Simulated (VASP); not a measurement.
# MnPt: pressure against volume, fitted and tested on a withheld row

System: MnPt, 2 Mn and 2 Pt in the cell, space group P4/mmm. From the study “MnPt: structure and properties in VASP”.

Method: PBEsol with D3(BJ), spin-polarised from an antiferromagnetic start; plane waves and PAW (Mn_pv, Pt) (VASP 6.6.1). Settings shared by all rows: PAW datasets (Mn_pv, Pt), PAW release PBE 64, 7×7×5 k-mesh, ENCUT 400 eV, ISMEAR 1, SIGMA 0.2 eV, starting moments 3.465 -3.465 0 0 μB. Of 4 collinear starts at PBEsol + D3(BJ), the lowest ends antiferromagnetic, q = (1/2, 1/2, 0); experiment finds antiferromagnetic order below 970 K (arxiv:2003.11569), whose pattern may be longer, canted or incommensurate, which these cells can't show. Spin-orbit coupling is left out, and with elements this heavy it would split and shift bands near the Fermi level. The k-sampling is coarse for a metal, so the Fermi level, moments, pressures and the shape of the cell carry errors. Only a few collinear orders were tried, on the cell as listed. Modes at Γ alone can't show that the crystal is stable at other wave vectors.

Each row is one run; the cell is scaled evenly and the fractional positions agree within 0.0002.

Computed values, one withheld:

```csv
volume (Å³/atom),pressure (GPa)
12.704,16.31
12.975,10.23
13.245,4.82
13.515,?
13.786,-4.21
14.056,-7.98
14.326,-11.34
```

Q: What pressure should the row at volume = 13.515 Å³/atom hold? Fit a suitable law to the other rows.

**Law.** The bulk modulus is B = −dP/d ln V, and it changes with volume, so the pressure is fitted as a parabola in u = ln(V/13.515). In symbols, P = c0 + c1 u + c2 u², with pressure in GPa.

**Fit.** Least squares on 6 rows gives c0 = 0.043956, c1 = -227.491 and c2 = 563.128.

```csv
volume (Å³/atom),u,computed,fit,computed − fit
12.704,-0.061883,16.31,16.278,0.032
12.975,-0.040776,10.23,10.256,-0.026
13.245,-0.02018,4.82,4.864,-0.044
13.786,0.019853,-4.21,-4.251,0.041
14.056,0.039249,-7.98,-8.017,0.037
14.326,0.058276,-11.34,-11.301,-0.039
```

At V = 13.515, where u = 0, the slope gives B = −dP/d ln V = 227 GPa. The fit crosses zero pressure at u = 1.9e-4, V = 13.52 Å³/atom.

Shape and fractional positions are held, so this modulus can lie above that of a cell free to relax.

The printed pressures lie about 0.77 GPa under −dE/dV of the same runs, a sign of an unconverged basis, so the zero of this fit need not be the minimum of the energy.

**Prediction.** At volume = 13.515 Å³/atom, u = 0, so the law predicts 0.044 GPa. The computed value is 0.03 GPa, 0.014 below the prediction. The row lies between fitted rows, so this is an interpolation. The miss is smaller than the rms residual of the fit, 0.037.

Measured cost of this study's runs, whether or not they are used above (VASP, SCF, PBEsol+D3(BJ), spin-polarised, MnPt, 4 atoms, k-mesh 7×7×5, cutoff 400 eV): 6 runs, 13 to 14 s each, on 4 MPI ranks of Intel Xeon 6975P-C (Granite Rapids), shared host.

[Lines on the potential files, build, host, timing and source positions are cut from VASP's logs without a mark.]

[Logs are printed without paths, hosts, clocks, repeated set-up lines and the standing remarks that a program may print on its own settings, such as how far it seeks lower states.]

[Hosts, paths, dates, database ids (printed as entryN), source tags and the programs' standing remarks are cut or masked in the printed files.]

[A measured line is paired with the nearest computed mode of its activity, which favours agreement.]

[In band tables of VASP the shares of atoms and orbitals are scaled to a sum of 1 inside the atoms' spheres.]
